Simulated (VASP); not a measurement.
# Gallium: structure and properties in VASP, part 2 of 3

Wanted: the relaxed cell of Gallium and its properties. The start is a cell from a database of measured crystal structures.

VASP 6.6.1; rev-vdW-DF2; plane waves and PAW (Ga_d).

Still holding for the runs below: The k-mesh is coarse for a metal.

So far. Step 2 (Full relaxation (rev-vdW-DF2)): It ends with a largest force of 0.002 eV/Å and a pressure of -0.01 GPa. The volume lies +1.0 % from that of the database's start. The relaxed cell has a, b, c = 4.583, 7.587, 4.551 Å (conventional setting).

### 3. Single point with fields (rev-vdW-DF2)

A single point on the relaxed cell gives a clean self-consistent state, with density, ELF and potential written out.

File INCAR:

```
SYSTEM = Ga
PREC = Accurate
ENCUT = 400
EDIFF = 1E-06
NELM = 100
ISMEAR = 1
SIGMA = 0.2
LREAL = .FALSE.
ALGO = Normal
GGA = MK
AGGAC = 0
LUSE_VDW = .TRUE.
PARAM1 = 0.1234
PARAM2 = 0.711357
ZAB_VDW = -1.8867
LASPH = .TRUE.
NBANDS = 32
LORBIT = 11
LWAVE = .FALSE.
LCHARG = .TRUE.
ISIF = 2
LELF = .TRUE.
LVHAR = .TRUE.
```

File POSCAR:

```
Ga
1.0
    2.2917114463     -3.7937019502      0.0000000000
    2.2917114463      3.7937019502      0.0000000000
    0.0000000000      0.0000000000      4.5506355240
Ga
4
Direct
    0.8434347427      0.1565652573      0.0867171533
    0.6565652573      0.3434347427      0.5867171533
    0.1565652573      0.8434347427      0.9132828467
    0.3434347427      0.6565652573      0.4132828467
```

File KPOINTS:

```
Automatic mesh
0
Gamma
6 6 5
0 0 0
```

PAW data sets: Ga_d (PBE family, release 64).

Started as:

```console
> mpirun -np 4 vasp_std
```

The log of the run:

```text
[banner, memory and clock lines left out]
running    4 mpi-ranks, on    1 nodes
 distrk:  each k-point on    4 cores,    1 groups
 distr:  one band on    1 cores,    4 groups

 POSCAR found type information on POSCAR Ga
 POSCAR found :  1 types and       4 ions
 [... a notice as in an earlier step ...]

 [... a notice as in an earlier step ...]

 LDA part: xc-table for (Slater+PW92), standard interpolation
 POSCAR, INCAR and KPOINTS ok, starting setup
 FFT: planning ... GRIDC
 FFT: planning ... GRID_SOFT
 FFT: planning ... GRID
 WAVECAR not read
 entering main loop
       N       E                     dE             d eps       ncg     rms          rms(c)
DAV:   1     0.336111652110E+03    0.33611E+03   -0.22655E+04  2560   0.265E+03
DAV:   2     0.368360252550E+02   -0.29928E+03   -0.29370E+03  2656   0.496E+02
DAV:   3     0.127615941098E+01   -0.35560E+02   -0.35238E+02  2848   0.138E+02
DAV:   4     0.310961925134E+00   -0.96520E+00   -0.96429E+00  2816   0.272E+01
DAV:   5     0.290264544195E+00   -0.20697E-01   -0.20695E-01  2992   0.396E+00    0.242E+00
DAV:   6     0.373115035323E+00    0.82850E-01   -0.19668E-01  3048   0.609E+00    0.132E+00
DAV:   7     0.389963610818E+00    0.16849E-01   -0.57019E-02  3480   0.263E+00    0.299E-01
DAV:   8     0.390788942683E+00    0.82533E-03   -0.13888E-02  2792   0.130E+00    0.470E-02
DAV:   9     0.390639231231E+00   -0.14971E-03   -0.10103E-03  2736   0.351E-01    0.256E-02
DAV:  10     0.390630405207E+00   -0.88260E-05   -0.20440E-04  3016   0.160E-01    0.599E-03
DAV:  11     0.390628497466E+00   -0.19077E-05   -0.34478E-05  2864   0.698E-02    0.481E-03
DAV:  12     0.390628945661E+00    0.44820E-06   -0.10361E-05  2872   0.386E-02    0.826E-04
DAV:  13     0.390628881667E+00   -0.63994E-07   -0.94070E-07  1752   0.972E-03
   1 F= 0.39062888E+00 E0= 0.39048591E+00  d E =0.428907E-03
```

Elapsed: 22 s, on 4 MPI ranks of AMD EPYC 7R43, shared host; peak memory 0.75 GiB; 84 s of CPU time.

OUTCAR, selected parts (step 3):

```text
  LATTYP: Found a base centered orthorhombic cell.
 ALAT       =     4.5834228926
 B/A-ratio  =     1.6554012314
 C/A-ratio  =     0.9928465321

 Found     39 irreducible k-points:

   ENCUT  =  400.0 eV  29.40 Ry    5.42 a.u.   7.23  7.23  7.42*2*pi/ulx,y,z

   NELECT =      52.0000    total number of electrons

 E-fermi :   4.7226

 k-point     1 :       0.0000    0.0000    0.0000
  band No.  band energies     occupation
    ...
     22       0.5073      2.00000
     23       1.1116      2.00000
     24       2.8213      2.00000
     25       3.1099      2.00000
     26       4.3164      2.01446
     27       5.6668     -0.00000
     28       5.8901     -0.00000
     29       5.9966     -0.00000
     30       9.6711      0.00000
     31      10.1548      0.00000
    ...

 k-point     2 :       0.1667   -0.0000    0.0000
  band No.  band energies     occupation
    ...
     22       0.1272      2.00000
     23       1.0298      2.00000
     24       1.2705      2.00000
     25       3.6548      2.00000
     26       4.1992      2.00135
     27       5.3866     -0.00003
     28       7.0144     -0.00000
     29       7.9740     -0.00000
     30       8.4693     -0.00000
     31       8.7773      0.00000
    ...

Total vdW correction in eV:      9.8478238

  Total       -0.0263978      0.0126499     -0.0207705      0.0000000      0.0000000      0.0000000
  in kB       -0.5345077      0.2561375     -0.4205641      0.0000000      0.0000000      0.0000000
  external PRESSURE =      -0.2329781 kB  Pullay stress =       0.0000000 kB

  energy-cutoff  :      400.00
  volume of cell :       79.13
      direct lattice vectors                 reciprocal lattice vectors
     2.291711446 -3.793701950  0.000000000     0.218177555 -0.131797386  0.000000000
     2.291711446  3.793701950  0.000000000     0.218177555  0.131797386  0.000000000
     0.000000000  0.000000000  4.550635524     0.000000000  0.000000000  0.219749526

 POSITION                                       TOTAL-FORCE (eV/Angst)
 -----------------------------------------------------------------------------------
      2.29171     -2.60578      0.39462         0.000000     -0.000160      0.001914
      2.29171     -1.18792      2.66994         0.000000      0.000160      0.001914
      2.29171      2.60578      4.15602         0.000000      0.000160     -0.001914
      2.29171      1.18792      1.88070         0.000000     -0.000160     -0.001914
 -----------------------------------------------------------------------------------
    total drift:                                0.000000      0.000000      0.000000

  FREE ENERGIE OF THE ION-ELECTRON SYSTEM (eV)
  ---------------------------------------------------
  free  energy   TOTEN  =         0.3906288817 eV

  energy  without entropy=        0.3901999751  energy(sigma->0) =        0.39048591

Total vdW correction in eV:      9.8478296

[... 5 parts as in an earlier step ...]

[... 7 further parts left out ...]
```

This step gave:

- SCF cycles: 13
- free energy (TOTEN): 0.3906 eV
- energy at zero smearing: 0.3905 eV
- pressure: -0.02330 GPa

Valence electrons inside each PAW sphere by angular momentum. Sphere charges, by row:

| atom | s (e) | p (e) | d (e) | tot (e) |
| --- | --- | --- | --- | --- |
| Ga1 | 0.971 | 0.701 | 9.956 | 11.63 |
| Ga2 | 0.971 | 0.701 | 9.956 | 11.63 |
| Ga3 | 0.971 | 0.701 | 9.956 | 11.63 |
| Ga4 | 0.971 | 0.701 | 9.956 | 11.63 |

Electrostatic potential energy in the bc plane of the conventional cell at fractional x = 0.000, with atoms of Ga within 0.2 Å of it. With pseudopotentials it is smooth inside the atoms' cores, unlike the true potential.

Ten even steps from '0' (-49 eV) to '9' (4 eV), each cell a mean:
```
874347999999999620026
998888999999999620037
999998667899999853358
999985212699999887889
999984001489866789999
999984101587422489999
999997435786200269999
999998888997200279999
986668999998533589999
862125899999887889999
840004899999999876689
851014899999999742248
```
Columns run along b (7.6 Å; values clipped at the 3rd and 97th percentile), rows up along c (4.6 Å), edges of the conventional cell, whose origin can differ from the input's. Atoms in or near the plane, at fractional coordinates: Ga at (0.16, 0.09), Ga at (0.34, 0.59), Ga at (0.84, 0.91), Ga at (0.66, 0.41).

ELF in the bc plane of the conventional cell at fractional x = 0.000, with atoms of Ga within 0.2 Å of it. It is the smooth field of the valence electrons, not physical close to the nuclei.

Ten even steps from '_' (0.04) to '@' (0.58), each cell a mean:
```
@@##++--==++##**==..______::====::....--##
@@##++++**####**++==::____::==++::....--**
**++==++******++++++++--::--++++++----++++
::....--++++::..--++####**++**####**++++==
____..--==--..::..++%%@@**++++**####**==::
____::==++==....::**@@%%++::::==++**==..__
__..==****++==--++##@@##--....::====::____
::==++**####**++++##@@**--....::====::____
++++++++******++==++**++==----++++++--::--
##++--..--++++--....::==++++**####**++**##
%%++......====--..____::==**####**++++**@@
@@**::__..==++==::______::==**++==::::++%%
```
Columns run along b (7.6 Å), rows up along c (4.6 Å), edges of the conventional cell, whose origin can differ from the input's. Atoms in or near the plane, at fractional coordinates: Ga at (0.16, 0.09), Ga at (0.34, 0.59), Ga at (0.84, 0.91), Ga at (0.66, 0.41).

Valence density in the bc plane of the conventional cell at fractional x = 0.000, with atoms of Ga within 0.2 Å of it. It is the smooth field of the valence electrons, not physical close to the nuclei.

Ten even steps from '0' (0 e/Å³) to '9' (14 e/Å³), each cell a mean:
```
001110000000000039830
000000000000000037720
000000000000000002200
000000342000000000000
000001695100000000000
000001574000133100000
000000111000388300000
000000000000277200000
000000000000022000000
002420000000000000000
016961000000000000000
014751000000000013310
```
Columns run along b (7.6 Å), rows up along c (4.6 Å), edges of the conventional cell, whose origin can differ from the input's. Atoms in or near the plane, at fractional coordinates: Ga at (0.16, 0.09), Ga at (0.34, 0.59), Ga at (0.84, 0.91), Ga at (0.66, 0.41).

In this run the pressure is -0.02 GPa, small enough to go on.

### 4. Band structure (rev-vdW-DF2)

Levels along the symmetry lines show where the bands peak and cross; KPOINTS_OPT computes them in the converged potential.

INCAR, as its differences from that of step 3:

```diff
@@ -16,8 +16,6 @@
 LASPH = .TRUE.
-NBANDS = 32
+NBANDS = 40
 LORBIT = 11
 LWAVE = .FALSE.
-LCHARG = .TRUE.
-ISIF = 2
-LELF = .TRUE.
-LVHAR = .TRUE.
+LCHARG = .FALSE.
+KPAR = 4
```

POSCAR is that of step 3.

KPOINTS is that of step 3.

File KPOINTS_OPT:

```
Line mode
16
Line-mode
Reciprocal
  0.00000000   0.00000000   0.00000000 GAMMA
  0.34122911   0.34122911   0.00000000 X

  0.34122911   0.34122911   0.00000000 X
  0.00000000   0.50000000   0.00000000 S

  0.00000000   0.50000000   0.00000000 S
  0.00000000   0.50000000   0.50000000 R

  0.00000000   0.50000000   0.50000000 R
  0.34122911   0.34122911   0.50000000 A

  0.34122911   0.34122911   0.50000000 A
  0.00000000   0.00000000   0.50000000 Z

  0.00000000   0.00000000   0.50000000 Z
  0.00000000   0.00000000   0.00000000 GAMMA

  0.00000000   0.00000000   0.00000000 GAMMA
 -0.50000000   0.50000000   0.00000000 Y

 -0.50000000   0.50000000   0.00000000 Y
 -0.34122911   0.65877089   0.00000000 X1

 -0.34122911   0.65877089   0.00000000 X1
 -0.34122911   0.65877089   0.50000000 A1

 -0.34122911   0.65877089   0.50000000 A1
 -0.50000000   0.50000000   0.50000000 T

 -0.50000000   0.50000000   0.50000000 T
 -0.50000000   0.50000000   0.00000000 Y

  0.00000000   0.00000000   0.50000000 Z
 -0.50000000   0.50000000   0.50000000 T
```

Started as:

```console
> mpirun -np 4 vasp_std
```

The log of the run:

```text
[banner, memory and clock lines left out]
running    4 mpi-ranks, on    1 nodes
 distrk:  each k-point on    1 cores,    4 groups
 distr:  one band on    1 cores,    1 groups

 POSCAR found type information on POSCAR Ga
 POSCAR found :  1 types and       4 ions
 [... a notice as in an earlier step ...]

 [... a notice as in an earlier step ...]

 LDA part: xc-table for (Slater+PW92), standard interpolation
 POSCAR, INCAR and KPOINTS ok, starting setup
 FFT: planning ... GRIDC
 FFT: planning ... GRID_SOFT
 FFT: planning ... GRID
 WAVECAR not read
 entering main loop
       N       E                     dE             d eps       ncg     rms          rms(c)
DAV:   1     0.383598090858E+03    0.38360E+03   -0.20411E+04  3472   0.210E+03
DAV:   2     0.522378717814E+02   -0.33136E+03   -0.31504E+03  3168   0.489E+02
DAV:   3     0.193220399863E+01   -0.50306E+02   -0.49763E+02  3568   0.135E+02
DAV:   4     0.322332935801E+00   -0.16099E+01   -0.16084E+01  3600   0.279E+01
DAV:   5     0.290353621118E+00   -0.31979E-01   -0.31977E-01  3856   0.405E+00    0.242E+00
DAV:   6     0.372964317368E+00    0.82611E-01   -0.16335E-01  4216   0.488E+00    0.131E+00
DAV:   7     0.389963854854E+00    0.17000E-01   -0.46784E-02  4752   0.207E+00    0.300E-01
DAV:   8     0.390798744495E+00    0.83489E-03   -0.11832E-02  3432   0.992E-01    0.458E-02
DAV:   9     0.390635326026E+00   -0.16342E-03   -0.96584E-04  3624   0.280E-01    0.254E-02
DAV:  10     0.390630756738E+00   -0.45693E-05   -0.16762E-04  3552   0.125E-01    0.567E-03
DAV:  11     0.390628615205E+00   -0.21415E-05   -0.26094E-05  3600   0.494E-02    0.394E-03
DAV:  12     0.390628913217E+00    0.29801E-06   -0.72672E-06  3528   0.275E-02
   1 F= 0.39062891E+00 E0= 0.39048585E+00  d E =0.429184E-03
 Start KPOINTS_OPT (optional k-point list driver)
k-point batch [1-39\192]
       N       E                     dE             ncg
DAV:   1    -0.628398588405E+03   -0.39864E+05     3480
DAV:   2    -0.135370216530E+05   -0.12909E+05     3184
DAV:   3    -0.154740844774E+05   -0.19371E+04     3568
DAV:   4    -0.155366160342E+05   -0.62532E+02     3552
DAV:   5    -0.155378692692E+05   -0.12532E+01     3768
DAV:   6    -0.155379271313E+05   -0.57862E-01     4352
DAV:   7    -0.155379279086E+05   -0.77729E-03     3920
DAV:   8    -0.155379279205E+05   -0.11868E-04     3256
DAV:   9    -0.155379279212E+05   -0.66917E-06     2264
[...]
k-point batch [157-192\192]
       N       E                     dE             ncg
DAV:   1     0.387977401315E+04   -0.47201E+05     3288
DAV:   2    -0.805739941932E+04   -0.11937E+05     2896
DAV:   3    -0.986520842444E+04   -0.18078E+04     3208
DAV:   4    -0.992253262927E+04   -0.57324E+02     3592
DAV:   5    -0.992361270140E+04   -0.10801E+01     3376
DAV:   6    -0.992365742160E+04   -0.44720E-01     4184
DAV:   7    -0.992365818249E+04   -0.76089E-03     3608
DAV:   8    -0.992365819473E+04   -0.12243E-04     3416
DAV:   9    -0.992365819517E+04   -0.43427E-06     2072
```

Elapsed: 77 s, on 4 MPI ranks; peak memory 1.6 GiB.

From OUTCAR (step 4):

```text
 Found     39 irreducible k-points:

   k-points           NKPTS =     39   k-points in BZ     NKDIM =     39   number of bands    NBANDS=     40

   NELECT =      52.0000    total number of electrons

 E-fermi :   4.7226

 k-point     1 :       0.0000    0.0000    0.0000
  band No.  band energies     occupation
    ...
     22       0.5074      2.00000
     23       1.1116      2.00000
     24       2.8213      2.00000
     25       3.1099      2.00000
     26       4.3165      2.01447
     27       5.6668     -0.00000
     28       5.8902     -0.00000
     29       5.9967     -0.00000
     30       9.6711      0.00000
     31      10.1548      0.00000
    ...

 k-point     2 :       0.1667   -0.0000    0.0000
  band No.  band energies     occupation
    ...
     22       0.1273      2.00000
     23       1.0299      2.00000
     24       1.2706      2.00000
     25       3.6548      2.00000
     26       4.1992      2.00135
     27       5.3866     -0.00003
     28       7.0145     -0.00000
     29       7.9741     -0.00000
     30       8.4693     -0.00000
     31       8.7774      0.00000
    ...

Total vdW correction in eV:      9.8478064

  Total       -0.0640156     -0.0226341     -0.0587287      0.0000000      0.0000000      0.0000000
  in kB       -1.2961982     -0.4582988     -1.1891485      0.0000000      0.0000000      0.0000000
  external PRESSURE =      -0.9812151 kB  Pullay stress =       0.0000000 kB

 POSITION                                       TOTAL-FORCE (eV/Angst)
 -----------------------------------------------------------------------------------
      2.29171     -2.60578      0.39462         0.000000     -0.000256      0.001907
      2.29171     -1.18792      2.66994         0.000000      0.000256      0.001907
      2.29171      2.60578      4.15602         0.000000      0.000256     -0.001907
      2.29171      1.18792      1.88070         0.000000     -0.000256     -0.001907
 -----------------------------------------------------------------------------------
    total drift:                                0.000000      0.000000      0.000000

  FREE ENERGIE OF THE ION-ELECTRON SYSTEM (eV)
  ---------------------------------------------------
  free  energy   TOTEN  =         0.3906289132 eV

  energy  without entropy=        0.3901997290  energy(sigma->0) =        0.39048585

Total vdW correction in eV:      9.8478257

[... 9 parts as in an earlier step ...]

[... 5 further parts left out ...]
```

Spin-orbit coupling is off here; it would split degenerate levels.

Numbers from this step:

- SCF cycles: 12
- bands: 40
- pressure: -0.09812 GPa

Electronic bands along the path, in eV, zero at the Fermi level; # counts the bands kept:

| point | #3 | #4 | #5 | #6 | #7 | #8 | #9 | #10 |
| --- | --- | --- | --- | --- | --- | --- | --- | --- |
| Γ | -3.61 | -1.90 | -1.61 | -0.41 | 0.94 | 1.17 | 1.27 | 4.95 |
| 0.53 of the way | -4.79 | -2.62 | -1.51 | 0.13 | 0.84 | 2.06 | 3.08 | 3.86 |
| X | -6.38 | -1.02 | -0.96 | -0.15 | -0.07 | 1.10 | 2.14 | 2.63 |
| 0.53 of the way | -5.09 | -1.62 | -1.14 | -1.11 | 0.76 | 1.11 | 2.68 | 3.42 |
| S | -3.31 | -3.31 | -1.27 | -1.27 | 0.87 | 0.87 | 4.19 | 4.19 |
| 0.53 of the way | -4.63 | -4.63 | -1.73 | -1.73 | 1.94 | 1.94 | 3.99 | 3.99 |
| R | -6.12 | -6.12 | -1.31 | -1.31 | 0.72 | 0.72 | 6.96 | 6.96 |
| 0.53 of the way | -6.06 | -6.06 | -2.66 | -2.66 | 2.72 | 2.72 | 5.55 | 5.55 |
| A | -5.92 | -5.92 | -3.40 | -3.40 | 3.82 | 3.82 | 5.28 | 5.28 |
| 0.47 of the way | -4.40 | -4.40 | -1.78 | -1.78 | 2.84 | 2.84 | 3.90 | 3.90 |
| Z | -0.32 | -0.32 | 0.06 | 0.06 | 0.21 | 0.21 | 2.28 | 2.28 |
| 0.47 of the way | -1.43 | -1.10 | -0.92 | -0.11 | 0.90 | 1.11 | 1.63 | 3.76 |
| Γ | -3.61 | -1.90 | -1.61 | -0.41 | 0.94 | 1.17 | 1.27 | 4.95 |
| 0.53 of the way | -4.21 | -2.66 | -2.11 | -2.04 | 1.91 | 3.07 | 3.31 | 3.69 |
| Y | -4.29 | -3.19 | -1.64 | -1.35 | 1.21 | 1.40 | 3.14 | 3.81 |
| 0.53 of the way | -5.92 | -1.48 | -1.46 | -1.20 | 1.48 | 1.56 | 1.61 | 2.28 |
| X1 | -6.38 | -1.02 | -0.96 | -0.15 | -0.07 | 1.10 | 2.14 | 2.63 |
| 0.47 of the way | -6.18 | -3.78 | -2.50 | -1.64 | 2.56 | 2.65 | 3.77 | 3.81 |
| A1 | -5.92 | -5.92 | -3.40 | -3.40 | 3.82 | 3.82 | 5.28 | 5.28 |
| 0.47 of the way | -5.29 | -5.29 | -2.97 | -2.97 | 1.39 | 1.39 | 6.50 | 6.50 |
| T | -5.19 | -5.19 | -1.21 | -1.21 | -1.02 | -1.02 | 6.68 | 6.68 |
| 0.47 of the way | -4.73 | -4.40 | -2.61 | -1.10 | 0.56 | 0.92 | 3.03 | 4.78 |
| Y | -4.29 | -3.19 | -1.64 | -1.35 | 1.21 | 1.40 | 3.14 | 3.81 |
| jump to Z | -0.32 | -0.32 | 0.06 | 0.06 | 0.21 | 0.21 | 2.28 | 2.28 |
| 0.47 of the way | -2.88 | -2.88 | -0.63 | -0.63 | -0.21 | -0.21 | 3.69 | 3.69 |
| T | -5.19 | -5.19 | -1.21 | -1.21 | -1.02 | -1.02 | 6.68 | 6.68 |

There is no gap at this level.

(Part 2 of 3 ends here.)

[Lines on the potential files, build, host, timing and source positions are cut from VASP's logs without a mark.]

[Logs are printed without paths, hosts, clocks, repeated set-up lines and the standing remarks that a program may print on its own settings, such as how far it seeks lower states.]

[Hosts, paths, dates, database ids (printed as entryN), source tags and the programs' standing remarks are cut or masked in the printed files.]

[A measured line is paired with the nearest computed mode of its activity, which favours agreement.]

[In band tables of VASP the shares of atoms and orbitals are scaled to a sum of 1 inside the atoms' spheres.]
